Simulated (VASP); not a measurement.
# CdSe (Cadmoselite): the relaxed cell at several levels, part 3 of 3

Aim: relax CdSe (Cadmoselite) at several levels and hold each cell against experiment. LASPH is on for some levels and off for others; the table marks which. The start is a cell from a database of measured crystal structures.

VASP 6.6.1, plane waves and PAW; the level of theory is named at each step.

So far. Step 3 (Relaxation with LDA): It ends at 27.39 Å³/atom, -2.4 % from the start, with 0.00 GPa left. The conventional cell has a = 4.263 and c = 6.964 Å. Step 4 (Relaxation with r2SCAN): It ends at 29.00 Å³/atom, +3.3 % from the start, with 0.01 GPa left. The conventional cell has a = 4.344 and c = 7.097 Å.

The database entry behind the starting cell has ideal inner coordinates that were not refined, so it need not match the best structure at ambient conditions.

### Step 5. Relaxation with PBE + D3(BJ)

This step: PBE with D3(BJ); plane waves and PAW (Cd, Se) (VASP 6.6.1).

A dispersion term adds the long-range attraction that semilocal functionals lack. D3 with Becke-Johnson damping keeps a finite attraction at short range.

INCAR reads:

```
SYSTEM = CdSe
PREC = Accurate
ENCUT = 520
EDIFF = 1E-06
NELM = 100
ISMEAR = -1
SIGMA = 0.05
LREAL = .FALSE.
ALGO = Normal
GGA = PE
IVDW = 12
NBANDS = 24
LORBIT = 11
LWAVE = .FALSE.
LCHARG = .FALSE.
KPAR = 2
IBRION = 2
NSW = 60
ISIF = 3
EDIFFG = -0.01
```

POSCAR reads:

```
CdSe
1.0
    4.2985000000      0.0000000000      0.0000000000
   -2.1492500000      3.7226101982      0.0000000000
    0.0000000000      0.0000000000      7.0152000000
Cd Se
2 2
Direct
    0.6666666667      0.3333333333      0.0000000000
    0.3333333333      0.6666666667      0.5000000000
    0.6666666667      0.3333333333      0.3750000000
    0.3333333333      0.6666666667      0.8750000000
```

KPOINTS reads:

```
Automatic mesh
0
Gamma
6 6 3
0 0 0
```

Potentials, in the order of the species: Cd and Se (PBE family, release 64).

Command:

```bash
mpirun -np 2 vasp_std
```

The program printed:

```text
[... set-up lines as in an earlier step ...]
 entering main loop
       N       E                     dE             d eps       ncg     rms          rms(c)
[... 14 cycles as in an earlier step ...]
   1 F= -.12192307E+02 E0= -.12192293E+02  d E =-.121923E+02
[...]
N       E                     dE             d eps       ncg     rms          rms(c)
DAV:   1    -0.112904712136E+02   -0.37631E+00   -0.71157E+00   728   0.273E+01    0.453E+00
DAV:   2    -0.110064378609E+02    0.28403E+00   -0.72502E-01   712   0.103E+01    0.155E+00
DAV:   3    -0.109752552739E+02    0.31183E-01   -0.72896E-02   760   0.226E+00    0.139E+00
DAV:   4    -0.109691371638E+02    0.61181E-02   -0.83487E-03   704   0.508E-01    0.278E-01
DAV:   5    -0.109686094362E+02    0.52773E-03   -0.18816E-03   848   0.456E-01    0.547E-02
DAV:   6    -0.109686297047E+02   -0.20268E-04   -0.23276E-04   704   0.123E-01    0.233E-02
DAV:   7    -0.109686355510E+02   -0.58462E-05   -0.66936E-06   840   0.152E-02    0.727E-03
DAV:   8    -0.109686369151E+02   -0.13641E-05   -0.16098E-06   560   0.117E-02    0.191E-03
DAV:   9    -0.109686373090E+02   -0.39390E-06   -0.42252E-07   560   0.433E-03
   2 F= -.12201686E+02 E0= -.12201658E+02  d E =-.937816E-02
 trial-energy change:   -0.009378  1 .order   -0.009572   -0.027775    0.008630
 step:   0.7571(harm=  0.7629)  dis= 0.00065  next Energy=   -12.202737 (dE=-0.104E-01)
[...]
N       E                     dE             d eps       ncg     rms          rms(c)
DAV:   1    -0.109781411776E+02   -0.95043E-02   -0.41651E-01   728   0.646E+00    0.101E+00
DAV:   2    -0.109608890968E+02    0.17252E-01   -0.46171E-02   720   0.258E+00    0.337E-01
DAV:   3    -0.109591392566E+02    0.17498E-02   -0.47022E-03   752   0.551E-01    0.297E-01
DAV:   4    -0.109589039268E+02    0.23533E-03   -0.42973E-04   696   0.133E-01    0.464E-02
DAV:   5    -0.109588818813E+02    0.22045E-04   -0.13474E-04   824   0.130E-01    0.214E-02
DAV:   6    -0.109588854145E+02   -0.35332E-05   -0.15794E-05   712   0.338E-02    0.591E-03
DAV:   7    -0.109588851754E+02    0.23909E-06   -0.30705E-07   504   0.349E-03
   3 F= -.12202725E+02 E0= -.12202701E+02  d E =-.104180E-01
[...]
reached required accuracy - stopping structural energy minimisation
```

The job ended after 22 s (2 MPI ranks of Intel Xeon 6975P-C (Granite Rapids), shared host; peak memory 0.47 GiB; 41 s of CPU time).

OUTCAR, selected parts (step 5):

```text
 Edisp (eV)   -1.23305

 Edisp (eV)   -1.24384

  Total      -0.00504    -0.00504     0.00815     0.00000     0.00000     0.00000
  in kB      -0.07023    -0.07023     0.11353     0.00000     0.00000     0.00000
  external pressure =       -0.01 kB  Pullay stress =        0.00 kB

 POSITION                                       TOTAL-FORCE (eV/Angst)
 -----------------------------------------------------------------------------------
      2.16536      1.25017      7.07699        -0.000000      0.000000     -0.002313
     -0.00000      2.50034      3.53816        -0.000000      0.000000     -0.002313
      2.16536      1.25017      2.65477         0.000000     -0.000000      0.002313
     -0.00000      2.50034      6.19359         0.000000     -0.000000      0.002313
 -----------------------------------------------------------------------------------
    total drift:                               -0.000000     -0.000000      0.000038

  FREE ENERGIE OF THE ION-ELECTRON SYSTEM (eV)
  ---------------------------------------------------
  free  energy   TOTEN  =       -12.2027254552 eV

  energy  without entropy=      -12.2026774616  energy(sigma->0) =      -12.20270146

[... 2 parts as in an earlier step ...]

[... 2 further parts left out ...]
[key lines of the parts left out:]
E-fermi :   1.1141
```

Relaxation path:

```tsv
step	energy less that of the first step (eV)	largest force (eV/Å)	pressure (GPa)	volume (Å³)
1	0.0000	0.0177	1.24	112.25
2	-0.0094	0.0019	-0.38	115.83
3	-0.0104	0.0023	0.00	114.96
```

```tsv
conventional cell, symmetrised	before	after	change
a (Å)	4.299	4.331	+0.7 %
b (Å)	4.299	4.331	+0.7 %
c (Å)	7.015	7.078	+0.9 %
volume (Å³/atom)	28.06	28.74	+2.4 %
```

Final coordinates:

```
Cd Se
1.0
     4.33072    0.00000    0.00000
    -2.16536    3.75051    0.00000
     0.00000    0.00000    7.07764
Cd Se
2 2
Cartesian
  2.1654 1.2502 -0.0007
  0.0000 2.5003 3.5382
  2.1654 1.2502 2.6548
  0.0000 2.5003 6.1936
```

It ends at 28.74 Å³/atom, +2.4 % from the start, with 0.00 GPa left. The conventional cell has a = 4.331 and c = 7.078 Å. Against plain PBE, the dispersion term moves a by -1.3 % and c by -1.3 %.

### Step 6. The cells as a table

This step: relaxed cells at several levels; plane waves and PAW (VASP 6.6.1).

This step runs nothing: it gathers the runs above.

Lengths are those of the conventional cell; cost is the wall time of each run, as given at its step, times its ranks, without the set-up around it; LASPH differs between rows, which moves results and costs too. Results by level, by row:

```tsv
level	volume (Å³/atom)	change from the start (%)	a (Å)	c (Å)	cost (core minutes)	LASPH
PBE	29.92	6.6	4.389	7.173	0.627	off
LDA	27.39	-2.4	4.263	6.964	0.533	off
r2SCAN	29	3.3	4.344	7.097	2.47	on
PBE + D3(BJ)	28.74	2.4	4.331	7.078	0.733	off
```

### Step 7. What came out

```yaml
volume_pbe: 29.92 Å³/atom
volume_lda: 27.39 Å³/atom
volume_r2scan: 29.00 Å³/atom
volume_pbe_d3_bj: 28.74 Å³/atom
```

In words: For CdSe (Cadmoselite) the levels give volumes between 27.39 Å³/atom (LDA) and 29.92 Å³/atom (PBE), a spread of 9.2 %, while the cost of the finished runs spans a factor of 4.6. Within 1 % of experiment on every length: LDA and PBE + D3(BJ). The nearest, LDA, is among the cheap ones. Thermal and zero-point expansion, often some tenths of a per cent in length, bear on this order: with the measured lengths lowered by an assumed 0.4 % the nearest is still LDA. The costs hold the number of ionic steps as well as the price of the functional. Adding D3(BJ) to PBE changes the volume by -3.9 % (a by -1.3 % and c by -1.3 %). Within 0.02 Å all end in space group P6_3mc; the runs can't lower the symmetry of the start. LASPH is on for some levels and off for others, so differences between them are not the functional's alone. Each is a single relaxation on the plane waves of the start cell, so larger changes of volume carry a basis-set error that was not tested here.

Computed beside measured:

```
              quantity  measured             PBE             LDA          r2SCAN    PBE + D3(BJ)
lattice constant a (Å)    4.2996  4.389 (+2.1 %)  4.263 (-0.9 %)  4.344 (+1.0 %)  4.331 (+0.7 %)
lattice constant c (Å)    7.0113  7.173 (+2.3 %)  6.964 (-0.7 %)  7.097 (+1.2 %)  7.078 (+0.9 %)
```

Measured values from arxiv:1211.7126 (2012).

**Verdict.** For the lattice constant a, of the levels listed nearest comes PBE + D3(BJ) (+0.7 %, fair agreement) and farthest PBE (+2.1 %, a clear miss). For the lattice constant c, of the levels listed nearest comes LDA (-0.7 %, good agreement) and farthest PBE (+2.3 %, a clear miss). The grades are ours: good and fair within 0.7 and 1.5 % for the lattice constant a and 0.8 and 2 % for the lattice constant c. Zero-point motion and thermal expansion are not in the computed lattice constants.

[Lines on the potential files, build, host, timing and source positions are cut from VASP's logs without a mark.]

[Logs are printed without paths, hosts, clocks, repeated set-up lines and the standing remarks that a program may print on its own settings, such as how far it seeks lower states.]

[Hosts, paths, dates, database ids (printed as entryN), source tags and the programs' standing remarks are cut or masked in the printed files.]

[A measured line is paired with the nearest computed mode of its activity, which favours agreement.]

[In band tables of VASP the shares of atoms and orbitals are scaled to a sum of 1 inside the atoms' spheres.]
